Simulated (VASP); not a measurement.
# Zr2AlC: the relaxed cell at several levels

How much does the cell of Zr2AlC depend on the functional? The levels: LDA, PBEsol, r2SCAN, r2SCAN + rVV10, vdW-DF-cx, optB88-vdW, PBEsol + D3(BJ) and BLYP + D3(BJ). The start is a computed cell from the Materials Project.

Calculated with VASP 6.6.1; LDA; plane waves and PAW (Zr_sv, Al, C), in the first sound run; inputs show where later runs differ.

## (1) The starting structure

Before any relaxation, the start is as follows. It takes space group P6_3/mmc (No. 194, hexagonal). The conventional cell has a = 3.319 Å, b = 3.319 Å, c = 14.582 Å, α = 90.00°, β = 90.00°, γ = 120.00°. Nearest to Zr lie 3 C at 2.30 Å and 3 Al at 3.06 Å. Nearest to Al lie 6 Zr at 3.06 Å. Nearest to C lie 6 Zr at 2.30 Å. Farther neighbours are not listed.

## (2) Relaxation with LDA

The start need not lie at this functional's minimum. ISIF = 3 frees volume, shape and positions, and EDIFFG sets the threshold on forces and stress at which the search stops. LDA, the lowest rung, knows the local density alone.

File INCAR:

```
SYSTEM = Zr2AlC
PREC = Accurate
ENCUT = 560
EDIFF = 1E-06
NELM = 100
ISMEAR = -1
SIGMA = 0.05
LREAL = .FALSE.
ALGO = Normal
GGA = CA
NBANDS = 39
LASPH = .TRUE.
LORBIT = 11
LWAVE = .FALSE.
LCHARG = .FALSE.
KPAR = 8
IBRION = 2
NSW = 60
ISIF = 3
EDIFFG = -0.01
```

File POSCAR:

```
Zr2AlC
1.0
    3.3194038020      0.0000000000      0.0000000000
   -1.6597019010      2.8746880180      0.0000000000
    0.0000000000      0.0000000000     14.5819578300
Zr Al C
4 2 2
Direct
    0.3333333300      0.6666666700      0.0867560100
    0.6666666700      0.3333333300      0.5867560100
    0.6666666700      0.3333333300      0.9132439900
    0.3333333300      0.6666666700      0.4132439900
    0.3333333300      0.6666666700      0.7500000000
    0.6666666700      0.3333333300      0.2500000000
    0.0000000000      0.0000000000      0.0000000000
    0.0000000000      0.0000000000      0.5000000000
```

File KPOINTS:

```
Automatic mesh
0
Gamma
8 8 2
0 0 0
```

Potentials, in the order of the species: Zr_sv, Al and C (PBE family, release 64).

Started as:

```console
> mpirun -np 8 vasp_std
```

Log:

```text
[banner, memory and clock lines left out]
running    8 mpi-ranks, on    1 nodes
 distrk:  each k-point on    1 cores,    8 groups
 distr:  one band on    1 cores,    1 groups

 POSCAR found type information on POSCAR ZrAlC
 POSCAR found :  3 types and       8 ions
|                                                                             |
|           W    W    AA    RRRRR   N    N  II  N    N   GGGG   !!!           |
|           W    W   A  A   R    R  NN   N  II  NN   N  G    G  !!!           |
|           W    W  A    A  R    R  N N  N  II  N N  N  G       !!!           |
|           W WW W  AAAAAA  RRRRR   N  N N  II  N  N N  G  GGG   !            |
|           WW  WW  A    A  R   R   N   NN  II  N   NN  G    G                |
|           W    W  A    A  R    R  N    N  II  N    N   GGGG   !!!           |
|                                                                             |
|     For optimal performance we recommend to set                             |
|       NCORE = 2 up to number-of-cores-per-socket                            |
|     NCORE specifies how many cores store one orbital (NPAR=cpu/NCORE).      |
|     This setting can greatly improve the performance of VASP for DFT.       |
|     The default, NCORE=1 might be grossly inefficient on modern             |
|     multi-core architectures or massively parallel machines. Do your        |
|     Unfortunately you need to use the default for GW and RPA                |
|     calculations (for HF NCORE is supported but not extensively tested      |
|     yet).                                                                   |
|                                                                             |

|                                                                             |
|               ----> ADVICE to this user running VASP <----                  |
|                                                                             |
|     You enforced a specific xc type in the INCAR file but a different       |
|     [... a line on the potential file left out ...]
|     I HOPE YOU KNOW WHAT YOU ARE DOING!                                     |
|                                                                             |

 LDA part: xc-table for (Slater(with rela. corr.)+CA(PZ))
 , standard interpolation
 POSCAR, INCAR and KPOINTS ok, starting setup
 FFT: planning ... GRIDC
 FFT: planning ... GRID_SOFT
 FFT: planning ... GRID
 WAVECAR not read
 entering main loop
       N       E                     dE             d eps       ncg     rms          rms(c)
DAV:   1     0.574084487488E+03    0.57408E+03   -0.32738E+04  1560   0.162E+03
DAV:   2    -0.270450674214E+02   -0.60113E+03   -0.58434E+03  1844   0.437E+02
DAV:   3    -0.779871957830E+02   -0.50942E+02   -0.50139E+02  2488   0.103E+02
DAV:   4    -0.815168282928E+02   -0.35296E+01   -0.35221E+01  2352   0.243E+01
DAV:   5    -0.817090554051E+02   -0.19223E+00   -0.19221E+00  2251   0.474E+00    0.368E+01
DAV:   6    -0.715694428430E+02    0.10140E+02   -0.63626E+01  1710   0.298E+01    0.139E+01
DAV:   7    -0.715411555144E+02    0.28287E-01   -0.68612E+00  2140   0.101E+01    0.617E+00
DAV:   8    -0.715005053476E+02    0.40650E-01   -0.64916E-01  1871   0.322E+00    0.148E+00
DAV:   9    -0.714941278281E+02    0.63775E-02   -0.11278E-01  2057   0.121E+00    0.654E-01
DAV:  10    -0.714938344187E+02    0.29341E-03   -0.13808E-02  1990   0.703E-01    0.988E-02
DAV:  11    -0.714938739771E+02   -0.39558E-04   -0.10346E-03  2168   0.158E-01    0.447E-02
DAV:  12    -0.714938500122E+02    0.23965E-04   -0.14808E-04  1995   0.629E-02    0.155E-02
DAV:  13    -0.714938487728E+02    0.12394E-05   -0.22932E-05  1858   0.247E-02    0.552E-03
DAV:  14    -0.714938486541E+02    0.11864E-06   -0.11250E-06  1200   0.708E-03
   1 F= -.71493849E+02 E0= -.71475166E+02  d E =-.714938E+02
 curvature:   0.00 expect dE= 0.000E+00 dE for cont linesearch  0.000E+00
 trial: gam= 0.00000 g(F)=  0.295E-01 g(S)=  0.447E+00 ort = 0.000E+00 (trialstep = 0.100E+01)
 search vector abs. value=  0.476E+00
 bond charge predicted
       N       E                     dE             d eps       ncg     rms          rms(c)
DAV:   1    -0.744077280731E+02   -0.29139E+01   -0.11953E+02  1708   0.766E+01    0.232E+01
DAV:   2    -0.718060268046E+02    0.26017E+01   -0.97601E+00  1692   0.206E+01    0.715E+00
DAV:   3    -0.712256159801E+02    0.58041E+00   -0.32830E+00  2087   0.979E+00    0.316E+00
DAV:   4    -0.712849355634E+02   -0.59320E-01   -0.40224E-01  2014   0.223E+00    0.109E+00
DAV:   5    -0.713153734259E+02   -0.30438E-01   -0.84164E-02  2209   0.121E+00    0.958E-01
DAV:   6    -0.713380818402E+02   -0.22708E-01   -0.63979E-02  2327   0.934E-01    0.288E-01
DAV:   7    -0.713381937118E+02   -0.11187E-03   -0.24735E-03  2021   0.271E-01    0.126E-01
DAV:   8    -0.713382783024E+02   -0.84591E-04   -0.53101E-04  1946   0.144E-01    0.555E-02
DAV:   9    -0.713382736819E+02    0.46204E-05   -0.50026E-05  1920   0.425E-02    0.143E-02
DAV:  10    -0.713382722152E+02    0.14668E-05   -0.22013E-05  2132   0.213E-02    0.779E-03
DAV:  11    -0.713382724285E+02   -0.21331E-06   -0.29258E-06  1400   0.800E-03
   2 F= -.71338272E+02 E0= -.71319534E+02  d E =0.155576E+00
[...]
3 F= -.71589201E+02 E0= -.71570642E+02  d E =-.953520E-01
[...]
4 F= -.71589228E+02 E0= -.71570672E+02  d E =-.953795E-01
 curvature:  -0.17 expect dE=-0.753E-03 dE for cont linesearch -0.466E-06
 ZBRENT: accuracy reached
 trial: gam= 0.01143 g(F)=  0.249E-02 g(S)=  0.182E-02 ort =-0.113E-02 (trialstep = 0.879E+00)
 search vector abs. value=  0.435E-02
 bond charge predicted
       N       E                     dE             d eps       ncg     rms          rms(c)
DAV:   1    -0.715940085957E+02   -0.47805E-02   -0.60596E-01  1560   0.522E+00    0.497E-01
DAV:   2    -0.715921664385E+02    0.18422E-02   -0.23176E-02  1834   0.897E-01    0.210E-01
DAV:   3    -0.715911303809E+02    0.10361E-02   -0.30135E-03  2199   0.299E-01    0.118E-01
DAV:   4    -0.715910705883E+02    0.59793E-04   -0.54857E-04  2183   0.103E-01    0.793E-02
DAV:   5    -0.715910710957E+02   -0.50743E-06   -0.10626E-04  2295   0.462E-02    0.306E-02
DAV:   6    -0.715910734701E+02   -0.23744E-05   -0.70952E-05  2283   0.389E-02    0.710E-03
DAV:   7    -0.715910739211E+02   -0.45096E-06   -0.43830E-06  1591   0.101E-02
   5 F= -.71591074E+02 E0= -.71572303E+02  d E =-.184580E-02
 trial-energy change:   -0.001846  1 .order   -0.001854   -0.003782    0.000075
 step:   0.8617(harm=  0.8619)  dis= 0.00454  next Energy=   -71.591075 (dE=-0.185E-02)
 reached required accuracy - stopping structural energy minimisation
```

Run time: 2.8 min. Hardware: 8 MPI ranks of AMD EPYC 7R43, shared host; peak memory 2.6 GiB.

The logs omit lines about the potential files and the build; timing stands in the text.

Parts of OUTCAR (step 2):

```text
ion  position               nearest neighbor table
   1  0.333  0.667  0.087-   7 2.30   7 2.30   7 2.30   6 3.06   6 3.06   6 3.06   3 3.17   3 3.17
                             3 3.17
   2  0.667  0.333  0.587-   8 2.30   8 2.30   8 2.30   5 3.06   5 3.06   5 3.06   4 3.17   4 3.17
                             4 3.17
   3  0.667  0.333  0.913-   7 2.30   7 2.30   7 2.30   5 3.06   5 3.06   5 3.06   1 3.17   1 3.17
                             1 3.17
   4  0.333  0.667  0.413-   8 2.30   8 2.30   8 2.30   6 3.06   6 3.06   6 3.06   2 3.17   2 3.17
                             2 3.17
   5  0.333  0.667  0.750-   2 3.06   3 3.06   2 3.06   3 3.06   2 3.06   3 3.06
   6  0.667  0.333  0.250-   1 3.06   4 3.06   1 3.06   4 3.06   1 3.06   4 3.06
   7  0.000  0.000  0.000-   1 2.30   3 2.30   3 2.30   1 2.30   3 2.30   1 2.30
   8  0.000  0.000  0.500-   2 2.30   4 2.30   2 2.30   4 2.30   2 2.30   4 2.30

  LATTYP: Found a hexagonal cell.
 ALAT       =     3.3194038020
 C/A-ratio  =     4.3929448479

 Subroutine GETGRP returns: Found 24 space group operations
 (whereof 12 operations were pure point group operations)

The static configuration has the point symmetry D_3d.
 The point group associated with its full space group is D_6h.

 Found     20 irreducible k-points:

   k-points           NKPTS =     20   k-points in BZ     NKDIM =     20   number of bands    NBANDS=     39

   dimension x,y,z NGX =    28 NGY =   28 NGZ =  120
   dimension x,y,z NGXF=    56 NGYF=   56 NGZF=  240

   ENCUT  =  560.0 eV  41.16 Ry    6.42 a.u.   6.40  6.40 28.14*2*pi/ulx,y,z

   NELECT =      62.0000    total number of electrons

 k-points in reciprocal lattice and weights: Automatic mesh
   0.00000000  0.00000000  0.00000000       0.008
   0.12500000 -0.00000000  0.00000000       0.047
   0.25000000 -0.00000000  0.00000000       0.047
   0.37500000  0.00000000  0.00000000       0.047
   0.50000000 -0.00000000  0.00000000       0.023
   0.12500000  0.12500000  0.00000000       0.047
   0.25000000  0.12500000  0.00000000       0.094
   0.37500000  0.12500000  0.00000000       0.094
   0.25000000  0.25000000  0.00000000       0.047
[...]
0.25000000  0.25000000  0.50000000       0.047
   0.37500000  0.25000000  0.50000000       0.047

 average (electrostatic) potential at core
       1 -74.2429       2 -74.2429       3 -74.2429       4 -74.2429       5 -70.7850
       6 -70.7850       7 -45.3316       8 -45.3316

 E-fermi :   8.0600

 k-point     1 :       0.0000    0.0000    0.0000
  band No.  band energies     occupation
    ...
     24       5.6649      2.00000
     25       5.6714      2.00000
     26       5.6714      2.00000
     27       6.4315      2.00000
     28       7.2369      2.00000
     29       8.4840      0.00041
     30       9.0506      0.00000
     31       9.3924      0.00000
     32       9.3924      0.00000
     33       9.4316      0.00000
    ...

 k-point     2 :       0.1250   -0.0000    0.0000
  band No.  band energies     occupation
    ...
     24       5.4163      2.00000
     25       5.7490      2.00000
     26       5.7554      2.00000
     27       6.9151      2.00000
     28       7.1826      2.00000
     29       8.4899      0.00037
     30       8.7337      0.00000
     31       8.7369      0.00000
     32       9.2519      0.00000
     33       9.6639      0.00000
    ...

 k-point     3 :       0.2500   -0.0000    0.0000
  band No.  band energies     occupation
    ...
     26       5.8605      2.00000
     27       6.7430      2.00000
     28       7.3899      2.00000
     29       7.5383      1.99994
     30       7.7506      1.99590
     31       8.3608      0.00486
     32       8.6032      0.00004
     33       9.8668      0.00000
     34      10.1491      0.00000
     35      10.2762      0.00000
    ...

  Total        0.0361431      0.0361431     -0.0790271      0.0000000     -0.0000000      0.0000000
  in kB        0.4322962      0.4322962     -0.9452185      0.0000000     -0.0000000      0.0000000
  external PRESSURE =      -0.0268754 kB  Pullay stress =       0.0000000 kB

  energy-cutoff  :      560.00
  volume of cell :      133.95
      direct lattice vectors                 reciprocal lattice vectors
     3.274281596 -0.000000000  0.000000000     0.305410506  0.176328838 -0.000000000
    -1.637140798  2.835611041 -0.000000000     0.000000000  0.352657676 -0.000000000
     0.000000000 -0.000000000 14.427512976    -0.000000000  0.000000000  0.069312015

 POSITION                                       TOTAL-FORCE (eV/Angst)
 -----------------------------------------------------------------------------------
     -0.00000      1.89041      1.24930        -0.000000      0.000000      0.009856
      1.63714      0.94520      8.46306         0.000000     -0.000000      0.009856
      1.63714      0.94520     13.17821         0.000000     -0.000000     -0.009856
     -0.00000      1.89041      5.96446        -0.000000      0.000000     -0.009856
     -0.00000      1.89041     10.82063         0.000000      0.000000     -0.000000
      1.63714      0.94520      3.60688         0.000000      0.000000     -0.000000
      0.00000     -0.00000      0.00000         0.000000      0.000000     -0.000000
      0.00000     -0.00000      7.21376         0.000000      0.000000     -0.000000
 -----------------------------------------------------------------------------------
    total drift:                               -0.000022      0.000013     -0.000000

  FREE ENERGIE OF THE ION-ELECTRON SYSTEM (eV)
  ---------------------------------------------------
  free  energy   TOTEN  =       -71.5910739211 eV

  energy  without entropy=      -71.5535330610  energy(sigma->0) =      -71.57230349

 reached required accuracy - stopping structural energy minimisation

 total charge
# of ion       s       p       d       tot
------------------------------------------
    1        2.192   6.022   1.704   9.918
    2        2.192   6.022   1.704   9.918
    3        2.192   6.022   1.704   9.918
    4        2.192   6.022   1.704   9.918
    5        0.444   0.342   0.000   0.786
    6        0.444   0.342   0.000   0.786
    7        0.873   1.528   0.000   2.401
    8        0.873   1.528   0.000   2.401
--------------------------------------------------
tot         11.402  27.829   6.815  46.046

[... 3 further parts left out ...]
```

CONTCAR:

```
Zr2AlC
   1.00000000000000
     3.2742815958640907   -0.0000000000000000    0.0000000000000000
    -1.6371407979320454    2.8356110412094977   -0.0000000000000000
     0.0000000000000000   -0.0000000000000000   14.4275129763248415
  Zr              Al              C
     4     2     2
Direct
     0.3333333300000021    0.6666666699999979    0.0865914749079567
     0.6666666699999979    0.3333333300000021    0.5865914749079566
     0.6666666699999979    0.3333333300000021    0.9134085250920434
     0.3333333300000021    0.6666666699999979    0.4134085250920433
     0.3333333300000021    0.6666666699999979    0.7500000000000000
     0.6666666699999979    0.3333333300000021    0.2500000000000000
     0.0000000000000000    0.0000000000000000    0.0000000000000000
     0.0000000000000000    0.0000000000000000    0.5000000000000000
```

The k-mesh is coarse for a metal. The PAW data sets were made with PBE, though LDA sets exist; this is a small mismatch. The run keeps the 24 symmetry operations of its start, so it cannot find a distortion of lower symmetry.

Step by step:

```csv
step,energy less that of the first step (eV),largest force (eV/Å),pressure (GPa),volume (Å³)
1,0.0000,0.3910,-5.72,139.14
2,0.1556,1.0519,10.48,127.01
3,-0.0954,0.1031,-0.22,134.36
4,-0.0954,0.1137,-0.10,134.26
5,-0.0972,0.0099,0.00,133.95
```

```csv
"conventional cell, symmetrised",before,after,change
a (Å),3.319,3.274,-1.4 %
b (Å),3.319,3.274,-1.4 %
c (Å),14.582,14.428,-1.1 %
volume (Å³/atom),17.39,16.74,-3.7 %
```

The relaxed structure:

```xyz
8
Lattice="3.2743 0.0000 0.0000 -1.6371 2.8356 0.0000 0.0000 0.0000 14.4275" Properties=species:S:1:pos:R:3 pbc="T T T"
Zr    0.0000    1.8904    1.2493
Zr    1.6371    0.9452    8.4631
Zr    1.6371    0.9452   13.1782
Zr    0.0000    1.8904    5.9645
Al    0.0000    1.8904   10.8206
Al    1.6371    0.9452    3.6069
C     0.0000    0.0000    0.0000
C     0.0000    0.0000    7.2138
```

This step gave:

| Quantity | Value |
| --- | --- |
| electrons | 62 |
| bands | 39 |
| irreducible k-points | 20 |
| symmetry operations | 24 |
| free energy (TOTEN) | -71.5911 eV |
| energy at zero smearing | -71.5723 eV |
| Fermi energy | 8.06 eV |
| pressure | -0.002688 GPa |
| metallic | yes |
| SCF cycles over all ionic steps | 51 |

It ends with a largest force of 0.010 eV/Å and a pressure of 0.00 GPa. The conventional cell has a = 3.274 and c = 14.428 Å.

(Part 1 of 3 ends here.)

[Lines on the potential files, build, host, timing and source positions are cut from VASP's logs without a mark.]

[Logs are printed without paths, hosts, clocks, repeated set-up lines and the standing remarks that a program may print on its own settings, such as how far it seeks lower states.]

[Hosts, paths, dates, database ids (printed as entryN), source tags and the programs' standing remarks are cut or masked in the printed files.]

[A measured line is paired with the nearest computed mode of its activity, which favours agreement.]

[In band tables of VASP the shares of atoms and orbitals are scaled to a sum of 1 inside the atoms' spheres.]
